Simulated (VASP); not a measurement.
# Ga12O19 (a cell with a defect) in VASP: a series of runs, part 2 of 2

VASP 6.6.1. Earlier steps stand in the parts before.

## Step 4: Single point, PBE

File INCAR:

```
SYSTEM = Ga12O19
PREC = Accurate
ENCUT = 520
EDIFF = 1E-6
ISMEAR = -1
SIGMA = 0.01
LREAL = Auto
LASPH = .TRUE.
NELM = 120
ALGO = Normal
ISIF = 2
LWAVE = .FALSE.
LCHARG = .FALSE.
GGA = PE
NBANDS = 156
NELECT = 272.0
GGA_COMPAT = .FALSE.
ISYM = -1
```

File KPOINTS:

```
explicit points
1
Reciprocal
  0.25000000   0.25000000   0.25000000 1
```

File POSCAR:

```
Ga12O19
1.0
    0.0000000000      9.2496621800      0.0000000000
   -1.3977182400      0.0000000000      5.7085775500
    6.2279771500     -1.5416103600      0.0067278600
Ga O
12 19
Direct
    0.0930940859      0.7707951504      0.6437572497
    0.2216961298      0.3503768187      0.3015459153
    0.3013679960      0.2314093843      0.8033139809
    0.0223824412      0.7962055925      0.1181102727
    0.4415358035      0.6939204749      0.6861253987
    0.5516693469      0.3321077055      0.3187355942
    0.6389886140      0.2112885046      0.8374410617
    0.3596820382      0.8162384292      0.1769697149
    0.7677753436      0.6712592815      0.7026506739
    0.9068326259      0.2501754806      0.3586382510
    0.9688632697      0.2051210436      0.8275462963
    0.6861758555      0.7950766712      0.2012770977
    0.1811970807      0.7392105724     -0.0184127040
    0.1708037408      0.2900429216      0.9789872594
    0.2814097787      0.4462422163      0.6315087211
    0.0682881565      0.5967557652      0.3380623222
    0.0625749398      0.1204950045      0.2330491957
    0.2886159918      0.9142904146      0.6703862729
    0.4981602279      0.7561280117      0.0093057364
    0.4943566100      0.2736027472      0.9944468968
    0.5991269607      0.4347167380      0.6613973389
    0.3940219331      0.5879376055      0.3459621099
    0.3878356777      0.1288544645      0.3213944411
    0.6087957144      0.8983281377      0.6867206672
    0.8159386181      0.7163636260      0.0325046964
    0.8293302835      0.2634618374      1.0077007774
    0.9208762688      0.4449836188      0.6513963720
    0.7051893043      0.5828572556      0.3720582400
    0.7102866817      0.1132050309      0.3285297436
    0.9439196432      0.8715468393      0.8112950309
    1.0046846550      1.0449598645      0.5509295201
```

The run is started by

```sh
> cat potpaw_PBE.64/Ga_d/POTCAR potpaw_PBE.64/O/POTCAR > POTCAR
> mpirun -np 1 vasp_std > vasp.out
```

It took 84 s on 1 thread of Intel Xeon 6975P-C (Granite Rapids), shared host; peak memory 0.38 GiB.

It converged, with:

```yaml
Free_energy: -170.4623 eV
Largest_force: 0.058 eV/Å
```

Forces in eV/Å, atoms in the order of the input:
```
Ga   0.027  0.002 -0.047
Ga  -0.008 -0.013 -0.007
Ga  -0.009 -0.016 -0.003
Ga   0.026 -0.006 -0.007
Ga   0.013 -0.006  0.007
Ga  -0.010  0.006 -0.011
Ga  -0.005 -0.001 -0.003
Ga   0.004 -0.008  0.003
Ga   0.006  0.010  0.009
Ga  -0.047 -0.002  0.033
Ga   0.023 -0.003  0.018
Ga   0.002  0.014 -0.002
O   -0.030  0.021 -0.016
O    0.010  0.010  0.012
O    0.003 -0.018  0.012
O   -0.014 -0.010 -0.022
O   -0.014  0.019 -0.010
O   -0.015  0.014  0.004
O   -0.010  0.005 -0.005
O    0.008 -0.002  0.005
O    0.005 -0.015 -0.011
O   -0.003  0.012  0.009
O    0.024 -0.003 -0.009
O   -0.025  0.002  0.009
O    0.008 -0.021 -0.007
O    0.040 -0.002  0.017
O    0.011  0.013  0.032
O   -0.005  0.019 -0.005
O    0.011 -0.014 -0.001
O    0.008 -0.020  0.010
O   -0.034  0.014 -0.013
```

Levels at points of the mesh, in eV from the Fermi level:
```
           k point  band 132  band 133  band 134  band 135  band 136  band 137  band 138  band 139  band 140  band 141
(0.25, 0.25, 0.25)     -1.55     -1.43     -1.31     -1.15     -0.33      2.76      3.35      4.01      4.19      4.46
```

Caveat: the cell carries a net charge on a neutralising background, which shifts energy and pressure; the cell is charged against a uniform background, so pressure and absolute levels hang on convention.

## Step 5: Single point, PBE

File INCAR:

```
SYSTEM = Ga12O19
ALGO = Normal ; EDIFF = 1E-6
ENCUT = 520 ; GGA = PE
GGA_COMPAT = .False. ; ISIF = 2
ISMEAR = -1 ; ISYM = -1
LASPH = .True. ; LCHARG = .False.
LREAL = Auto ; LWAVE = .False.
NBANDS = 156 ; NELECT = 272.0
NELM = 120 ; PREC = Accurate
SIGMA = 0.01
```

KPOINTS is that of step 4.

File POSCAR:

```
Ga12O19
1.0
    0.0000000000      9.2496621800      0.0000000000
   -1.3977182400      0.0000000000      5.7085775500
    6.2279771500     -1.5416103600      0.0067278600
Ga O
12 19
Direct
    0.1030883060      0.7834302498      0.6566224717
    0.2213183077      0.3491054313      0.3132604668
    0.2799891401      0.2229463205      0.7914314744
    0.0203555257      0.8069726397      0.1273964818
    0.4479262881      0.6895289650      0.6903280323
    0.5477325522      0.3309473684      0.3120283081
    0.6320387987      0.2114302366      0.8360902381
    0.3601582960      0.8147422282      0.1792259423
    0.7676933899      0.6714418109      0.7028017863
    0.8943462263      0.3016206724      0.3409703768
    0.9716001708      0.2149635653      0.8342648618
    0.6883732826      0.8009559364      0.2042139351
    0.1762683270      0.7590750434     -0.0122998149
    0.1714958963      0.3154248372      1.0040125225
    0.2823895221      0.4517427081      0.6353756489
    0.0580602292      0.6047802031      0.3487453901
    0.0492493484      0.1294829587      0.2405652200
    0.3029808021      0.9063824736      0.6790211675
    0.5008972093      0.7583093725      0.0159248885
    0.4868522924      0.2736603485      0.9909061822
    0.5991223564      0.4371197349      0.6606996345
    0.3965749801      0.5884165858      0.3478502799
    0.3868560032      0.1275686282      0.3261948381
    0.6118160270      0.8988193932      0.6851793379
    0.8179455098      0.7256694537      0.0324989040
    0.8241276969      0.2735855622      1.0070961051
    0.9151163020      0.4398693192      0.6536818091
    0.7118049001      0.5761382884      0.3659263577
    0.7150253267      0.1173354385      0.3340660752
    0.9345310922      0.8803206181      0.7860571847
    1.0665767930      1.0881489649      0.6054299117
```

The run is started by

```sh
> cat potpaw_PBE.64/Ga_d/POTCAR potpaw_PBE.64/O/POTCAR > POTCAR
> mpirun -np 1 vasp_std > vasp.out
```

Run time: 78 s. Hardware: 1 thread of Intel Xeon 6975P-C (Granite Rapids), shared host; peak memory 0.38 GiB.

Results (log left out):

* Free energy: -170.8075 eV
* Largest force: 0.649 eV/Å

Forces in eV/Å, atoms in the order of the input:
```
Ga   0.077  0.084 -0.022
Ga   0.070 -0.041 -0.053
Ga  -0.087 -0.195 -0.093
Ga   0.041 -0.035  0.018
Ga   0.026  0.048 -0.064
Ga  -0.061 -0.032 -0.061
Ga  -0.034 -0.070 -0.051
Ga   0.010 -0.006 -0.050
Ga  -0.006  0.006 -0.031
Ga  -0.215 -0.085  0.305
Ga   0.040 -0.010  0.039
Ga  -0.006  0.027 -0.009
O   -0.027 -0.048  0.075
O    0.134 -0.024  0.145
O    0.011 -0.006  0.014
O    0.035 -0.137 -0.009
O    0.015 -0.143  0.006
O    0.050  0.165 -0.094
O    0.022  0.025 -0.033
O   -0.040 -0.082 -0.036
O   -0.024 -0.005 -0.038
O   -0.003  0.035 -0.030
O    0.044 -0.022 -0.060
O   -0.054  0.046 -0.027
O   -0.022 -0.008  0.015
O   -0.024 -0.049  0.035
O    0.021 -0.050 -0.057
O   -0.049  0.100 -0.091
O    0.034  0.030 -0.024
O   -0.198 -0.072  0.019
O    0.220  0.551  0.263
```

Levels at points of the mesh, in eV from the Fermi level:
```csv
k point,band 133,band 134,band 135,band 136,band 137,band 138,band 139,band 140
"(0.25, 0.25, 0.25)",-1.33,-1.08,-0.89,-0.30,2.85,3.49,4.16,4.33
```

Caveat: the cell carries a net charge on a neutralising background, which shifts energy and pressure; the cell is charged against a uniform background, so pressure and absolute levels hang on convention.
